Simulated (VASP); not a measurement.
# SrCrF6 (R-3m) in VASP: single point with r2SCAN+U

Aim: the single point of SrCrF6 with r2SCAN+U.

Program: VASP 6.6.1. These are calculated values, not measurements. Logs are shortened: lines on timing, memory, paths and dates and some standing lists are left out, and cuts for length are marked.

**1. The cell of the first run**

The structure is trigonal, space group R-3m (No. 166). Conventional cell: a = 7.224 Å, b = 7.224 Å, c = 6.974 Å, α = 90.00°, β = 90.00°, γ = 120.00°. Sr (site symmetry -3m) has 12 F at 2.61 to 2.97 Å and 2 Cr at 3.49 Å within 3.5 Å. F (site symmetry m) has 1 Cr at 1.84 Å and 2 F at 2.48 Å within 2.5 Å. Cr (site symmetry -3m) has 6 F at 1.84 Å within 2.4 Å.

**2. Single point, r2SCAN+U, collinear spin, ferromagnetic start**

Input file POSCAR:

```
SrCrF6
1.0
    3.6117807200      2.0852610100      2.3245357700
   -3.6117807200      2.0852610100      2.3245357700
    0.0000000000     -4.1705220300      2.3245357700
Sr F Cr
1 6 1
Direct
    0.5000000000      0.5000000000      0.5000000000
    0.2630000000      0.8880000000      0.2630000000
    0.2630000000      0.2630000000      0.8880000000
    0.8880000000      0.2630000000      0.2630000000
    0.7370000000      0.1120000000      0.7370000000
    0.1120000000      0.7370000000      0.7370000000
    0.7370000000      0.7370000000      0.1120000000
    0.0000000000      0.0000000000      0.0000000000
```

Input file INCAR.step1:

```
ALGO = Normal ; EDIFF = 1E-5
ENCUT = 660 ; GGA = PE
GGA_COMPAT = F ; ISMEAR = 1
ISPIN = 2 ; ISYM = 0
KPAR = 4 ; LASPH = T
LCHARG = F ; LDAU = T
LDAUJ = 0 0 0 ; LDAUL = -1 -1 2
LDAUTYPE = 2 ; LDAUU = 0 0 2.7
LMAXMIX = 4 ; LREAL = F
LWAVE = T ; MAGMOM = 0 -0.01 -0.01 0.01 -0.01 0.01 -0.01 1.84
NBANDS = 46 ; NELM = 200
PREC = Accurate ; SIGMA = 0.0138
```

Input file INCAR.step2:

```
ALGO = Normal ; EDIFF = 1E-6
ENCUT = 660 ; GGA_COMPAT = F
ISIF = 2 ; ISMEAR = 1
ISPIN = 2 ; ISTART = 1
ISYM = 0 ; KPAR = 4
LASPH = T ; LCHARG = F
LDAU = T ; LDAUJ = 0 0 0
LDAUL = -1 -1 2 ; LDAUPRINT = 1
LDAUTYPE = 2 ; LDAUU = 0 0 2.7
LMAXMIX = 4 ; LMIXTAU = T
LORBIT = 11 ; LREAL = F
LWAVE = F ; MAGMOM = 0 -0.01 -0.01 0.01 -0.01 0.01 -0.01 1.84
METAGGA = R2SCAN ; NBANDS = 46
NELM = 200 ; PREC = Accurate
SIGMA = 0.0138
```

Input file KPOINTS:

```
k-points
0
Gamma
  5 5 5
```

Potentials or basis: VASP PAW PBE potentials, release 64 (Sr_sv, F, Cr_pv).

Launch:

```
$ cat potpaw_PBE.64/Sr_sv/POTCAR potpaw_PBE.64/F/POTCAR potpaw_PBE.64/Cr_pv/POTCAR > POTCAR
$ cp INCAR.step1 INCAR
$ mpirun -np 4 vasp_std > vasp.out
$ cp INCAR.step2 INCAR
$ mpirun -np 4 vasp_std > vasp.out
```

OUTCAR:

```text
EDIFF = 1E-6
   ENCUT = 660
   ISIF = 2
   ISMEAR = 1
   ISPIN = 2
   ISTART = 1
   ISYM = 0
   LASPH = T
   LORBIT = 11
   LREAL = F
   METAGGA = R2SCAN
   NELM = 200
   PREC = Accurate

 ion  position               nearest neighbor table
   1  0.500  0.500  0.500-   3 2.61   7 2.61   4 2.61   5 2.61   6 2.61   2 2.61   7 2.97   3 2.97
                             6 2.97   5 2.97   2 2.97   4 2.97   8 3.49   8 3.49
   2  0.263  0.888  0.263-   8 1.84   1 2.61   1 2.97
   3  0.263  0.263  0.888-   8 1.84   1 2.61   1 2.97
   4  0.888  0.263  0.263-   8 1.84   1 2.61   1 2.97
   5  0.737  0.112  0.737-   8 1.84   1 2.61   1 2.97
   6  0.112  0.737  0.737-   8 1.84   1 2.61   1 2.97
   7  0.737  0.737  0.112-   8 1.84   1 2.61   1 2.97
   8  0.000  0.000  0.000-   3 1.84   7 1.84   4 1.84   5 1.84   6 1.84   2 1.84   1 3.49   1 3.49

IMPORTANT INFORMATION: All symmetrisations will be switched off!
NOSYMM: (Re-)initialisation of all symmetry stuff for point group C_1.

----------------------------------------------------------------------------------------

                                     Primitive cell

  volume of cell :     105.0435

  direct lattice vectors                    reciprocal lattice vectors
     3.611780720  2.085261010  2.324535770     0.138435868  0.079926046  0.143397808
    -3.611780720  2.085261010  2.324535770    -0.138435868  0.079926046  0.143397808
     0.000000000 -4.170522030  2.324535770     0.000000000 -0.159852091  0.143397807

  length of vectors
     4.774593176  4.774593176  4.774591139     0.214745416  0.214745416  0.214745482

  position of ions in fractional coordinates (direct lattice)
     0.500000000  0.500000000  0.500000000
     0.263000000  0.888000000  0.263000000
     0.263000000  0.263000000  0.888000000
     0.888000000  0.263000000  0.263000000
     0.737000000  0.112000000  0.737000000
     0.112000000  0.737000000  0.737000000
     0.737000000  0.737000000  0.112000000
     0.000000000  0.000000000  0.000000000

  ion indices of the primitive-cell ions
   primitive index   ion index
                 1           1
                 2           2
                 3           3
                 4           4
                 5           5
                 6           6
                 7           7
                 8           8

----------------------------------------------------------------------------------------

 KPOINTS: k-points

Automatic generation of k-mesh.
 Grid dimensions read from file:
 generate k-points for:    5    5    5

 Generating k-lattice:

  Cartesian coordinates                     Fractional coordinates (reciprocal lattice)
     0.027687174  0.015985209  0.028679562     0.200000000  0.000000000 -0.000000000
    -0.027687174  0.015985209  0.028679562     0.000000000  0.200000000 -0.000000000
     0.000000000 -0.031970418  0.028679561    -0.000000000 -0.000000000  0.200000000

  Length of vectors
     0.042949083  0.042949083  0.042949096

  Shift w.r.t. Gamma in fractional coordinates (k-lattice)
     0.000000000  0.000000000  0.000000000

 Subroutine IBZKPT returns following result:
 ===========================================

 Found     63 irreducible k-points:

 Following reciprocal coordinates:
            Coordinates               Weight
  0.000000  0.000000  0.000000      1.000000
  0.200000 -0.000000  0.000000      2.000000
 -0.000000  0.200000  0.000000      2.000000
[... 56 lines left out ...]
   EFERMI_NEDOS =   21; number of points for ismear=-14 and -15
   IALGO  =     38    algorithm
   IMIX   =      4    mixing-type and parameters
     AMIX     =   0.40;   BMIX     =  1.00
     AMIX_MAG =   1.60;   BMIX_MAG =  1.00
  volume/ion in A,a.u.               =      13.13        88.61
  Fermi-wavevector in a.u.,A,eV,Ry     =   1.387858  2.622672 26.206863  1.926150
  Thomas-Fermi vector in A             =   2.512039
   LORBIT       =     11    0 simple, 1 ext, 2 COOP (PROOUT), +10 PAW based schemes
 LDA+U is selected, type is set to LDAUTYPE =  2
   angular momentum for each species LDAUL =    -1   -1    2
   U (eV)           for each species LDAUU =   0.0  0.0  2.7
   J (eV)           for each species LDAUJ =   0.0  0.0  0.0
   METAGGA = R2SCAN    functional components
   LHFCALC =     F    Hartree Fock is set to
   AEXX    =    0.0000 exact exchange contribution
   IVDW    =     0    specifies the selected vdW correction
   LEPSILON=     F    determine dielectric tensor
   LRPA    =     F    only Hartree local field effects (RPA)
 spin polarized calculation
 Methfessel and Paxton  Order N= 1 SIGMA  =   0.01
  energy-cutoff  :      660.00
  volume of cell :      105.04
 maximum number of plane-waves:      4066
   NGX = 19   NGY = 19   NGZ = 19

atom =   8  type =  3  l = 2

 onsite density matrix

spin component  1

  0.3990 -0.1441  0.0413  0.0051 -0.2280
 -0.1441  0.4977  0.0662 -0.0963  0.1891
  0.0413  0.0662  0.9478  0.1131  0.0199
  0.0051 -0.0963  0.1131  0.3726 -0.1441
 -0.2280  0.1891  0.0199 -0.1441  0.6902

spin component  2

  0.1971  0.0070 -0.0043 -0.0986  0.0063
  0.0070  0.2326 -0.0011  0.0056 -0.1069
 -0.0043 -0.0011  0.0920 -0.0018 -0.0024
 -0.0986  0.0056 -0.0018  0.2388  0.0069
  0.0063 -0.1069 -0.0024  0.0069  0.1894

 occupancies and eigenvectors

  o =  0.0912  v =  0.0000  0.0000  0.0000  0.0000  0.0000  0.1091  0.0426  0.9882  0.0808  0.0576      0.0000  0.0000  0.0000  0.0000  0.0000  0.0000  0.0000  0.0000  0.0000  0.0000
  o =  0.0946  v =  0.0000  0.0000  0.0000  0.0000  0.0000  0.3808 -0.5526 -0.0047  0.3138 -0.6717      0.0000  0.0000  0.0000  0.0000  0.0000  0.0000  0.0000  0.0000  0.0000  0.0000
  o =  0.1253  v =  0.0000  0.0000  0.0000  0.0000  0.0000 -0.6686 -0.3060  0.1533 -0.5396 -0.3804      0.0000  0.0000  0.0000  0.0000  0.0000  0.0000  0.0000  0.0000  0.0000  0.0000
  o =  0.2014  v =  0.6590  0.3089 -0.1586  0.5618  0.3599  0.0000  0.0000  0.0000  0.0000  0.0000      0.0000  0.0000  0.0000  0.0000  0.0000  0.0000  0.0000  0.0000  0.0000  0.0000
  o =  0.3183  v =  0.0000  0.0000  0.0000  0.0000  0.0000 -0.5608  0.3496  0.0062  0.6961 -0.2804      0.0000  0.0000  0.0000  0.0000  0.0000  0.0000  0.0000  0.0000  0.0000  0.0000
  o =  0.3205  v =  0.0000  0.0000  0.0000  0.0000  0.0000 -0.2856 -0.6907 -0.0000  0.3454  0.5676      0.0000  0.0000  0.0000  0.0000  0.0000  0.0000  0.0000  0.0000  0.0000  0.0000
  o =  0.3654  v =  0.5786 -0.3543  0.1153 -0.6534  0.3154  0.0000  0.0000  0.0000  0.0000  0.0000      0.0000  0.0000  0.0000  0.0000  0.0000  0.0000  0.0000  0.0000  0.0000  0.0000
  o =  0.3835  v =  0.2503  0.7451 -0.0076 -0.4079 -0.4644  0.0000  0.0000  0.0000  0.0000  0.0000      0.0000  0.0000  0.0000  0.0000  0.0000  0.0000  0.0000  0.0000  0.0000  0.0000
  o =  0.9754  v = -0.0389 -0.0991 -0.9806 -0.1636 -0.0203  0.0000  0.0000  0.0000  0.0000  0.0000      0.0000  0.0000  0.0000  0.0000  0.0000  0.0000  0.0000  0.0000  0.0000  0.0000
  o =  0.9815  v = -0.4084  0.4626 -0.0037 -0.2535  0.7449  0.0000  0.0000  0.0000  0.0000  0.0000      0.0000  0.0000  0.0000  0.0000  0.0000  0.0000  0.0000  0.0000  0.0000  0.0000

 number of electron      64.0000054 magnetization       2.0000003

 Free energy of the ion-electron system (eV)
  ---------------------------------------------------
  ext. energy  EPLUGINS =         0.00000000
  ---------------------------------------------------
  free energy    TOTEN  =       -73.00706593 eV

  energy without entropy =      -73.00708002  energy(sigma->0) =      -73.00707063

 E-fermi :  -0.8623     XC(G=0): -10.2886

 val. band max:       -0.8722055783   @ k =  -0.0000   0.4000   0.4000
 cond. band min:      -0.1091662417   @ k =   0.0000   0.0000   0.0000
 fundamental gap:      0.7630393366
 Fermi energy:        -0.8622799353

 spin component 1

 k-point     1 :       0.0000    0.0000    0.0000
  band No.  band energies     occupation
      1     -47.0688      1.00000
      2     -46.9091      1.00000
      3     -46.8549      1.00000
      4     -33.9972      1.00000
      5     -23.7682      1.00000
      6     -23.0733      1.00000
[... 2249 lines left out ...]
     43       9.8671      0.00000
     44      12.2167      0.00000

 [... further k-points ...]

 [bands above 44 left out]

------------------------ aborting loop because EDIFF is reached ----------------------------------------

  FORCE on cell =-STRESS in cart. coord.  units (eV):
  Direction    XX          YY          ZZ          XY          YZ          ZX
  --------------------------------------------------------------------------------------
  -------------------------------------------------------------------------------------
  Total       -2.9599485     -3.2952242      2.8726937      0.2464874     -0.2380207     -0.3398400
  in kB      -45.1466426    -50.2604375     43.8157870      3.7595518     -3.6304135     -5.1834135
  external PRESSURE =     -17.1970977 kB  Pullay stress =       0.0000000 kB

 VOLUME and BASIS-vectors are now :
 -----------------------------------------------------------------------------
  energy-cutoff  :      660.00
  volume of cell :      105.04
      direct lattice vectors                 reciprocal lattice vectors
     3.611780720  2.085261010  2.324535770     0.138435868  0.079926046  0.143397808
    -3.611780720  2.085261010  2.324535770    -0.138435868  0.079926046  0.143397808
     0.000000000 -4.170522030  2.324535770     0.000000000 -0.159852091  0.143397807

 POSITION                                       TOTAL-FORCE (eV/Angst)
 -----------------------------------------------------------------------------------
      0.00000     -0.00000      3.48680         0.000004      0.000004      0.000000
     -2.25736      1.30329      3.28689        -0.398440      0.290996      0.804732
      0.00000     -2.60658      3.28689         0.048549     -0.510527      0.794418
      2.25736      1.30329      3.28689         0.222583      0.132306      0.900349
      2.25736     -1.30329      3.68671         0.398418     -0.290975     -0.804742
     -2.25736     -1.30329      3.68671        -0.222647     -0.132333     -0.900266
      0.00000      2.60658      3.68671        -0.048531      0.510491     -0.794438
      0.00000      0.00000      0.00000         0.000065      0.000036     -0.000054
 -----------------------------------------------------------------------------------
    total drift:                               -0.000021      0.000014     -0.000002

  FREE ENERGIE OF THE ION-ELECTRON SYSTEM (eV)
  ---------------------------------------------------
  free  energy   TOTEN  =       -73.0070659308 eV

  energy  without entropy=      -73.0070800223  energy(sigma->0) =      -73.00707063

 total charge

# of ion       s       p       d       tot
------------------------------------------
    1        1.983   5.859   0.091   7.933
    2        1.740   4.382   0.000   6.122
    3        1.740   4.382   0.000   6.122
    4        1.739   4.388   0.000   6.127
    5        1.740   4.382   0.000   6.122
    6        1.739   4.388   0.000   6.127
    7        1.740   4.382   0.000   6.122
    8        0.608   6.469   3.819  10.896
--------------------------------------------------
tot         13.029  38.632   3.910  55.571

 magnetization (x)

# of ion       s       p       d       tot
------------------------------------------
    1       -0.000  -0.000  -0.000  -0.001
    2        0.000  -0.009   0.000  -0.009
    3        0.000  -0.010   0.000  -0.010
    4        0.000   0.007   0.000   0.008
    5        0.000  -0.009   0.000  -0.009
    6        0.000   0.007   0.000   0.008
    7        0.000  -0.010   0.000  -0.010
    8        0.070   0.019   1.956   2.046
--------------------------------------------------
tot          0.072  -0.006   1.956   2.022
```

Wall time 8.3 min (4 MPI ranks of Intel Xeon 6975P-C (Granite Rapids), shared host); peak memory 0.76 GiB.

Results:

```
Free energy                                           : -73.0071 eV
Pressure                                              : -1.7 GPa
Largest force                                         : 0.946 eV/Å
Band gap on the k mesh                                : 0.76 eV
Net moment                                            : 2.00 μB per cell
Site moments                                          : Sr -0.00; F -0.01, +0.01 (each value once); Cr +2.05 μB
Valence electrons inside the program's atomic spheres : Sr 7.93; F 6.12, 6.13 (each value once); Cr 10.90
```

Forces in eV/Å, atoms in the order of the input:
```
Sr   0.000  0.000  0.000
F   -0.398  0.291  0.805
F    0.049 -0.511  0.794
F    0.223  0.132  0.900
F    0.398 -0.291 -0.805
F   -0.223 -0.132 -0.900
F   -0.049  0.510 -0.794
Cr   0.000  0.000  0.000
```

Eigenvalues of the final occupation matrices:
```tsv
site	spin	trace	eigenvalues
site 8 d	1	2.91	0.20 0.37 0.38 0.98 0.98
site 8 d	2	0.95	0.09 0.09 0.13 0.32 0.32
```

Caveat: the stress differs along the axes, from -5 to 4 GPa; semilocal functionals underestimate gaps, and a narrow one can read as zero; the PAW data sets were made with another functional, which shifts forces and pressure a little; a cell with one magnetic atom can't hold antiferromagnetic order, which such compounds often take.
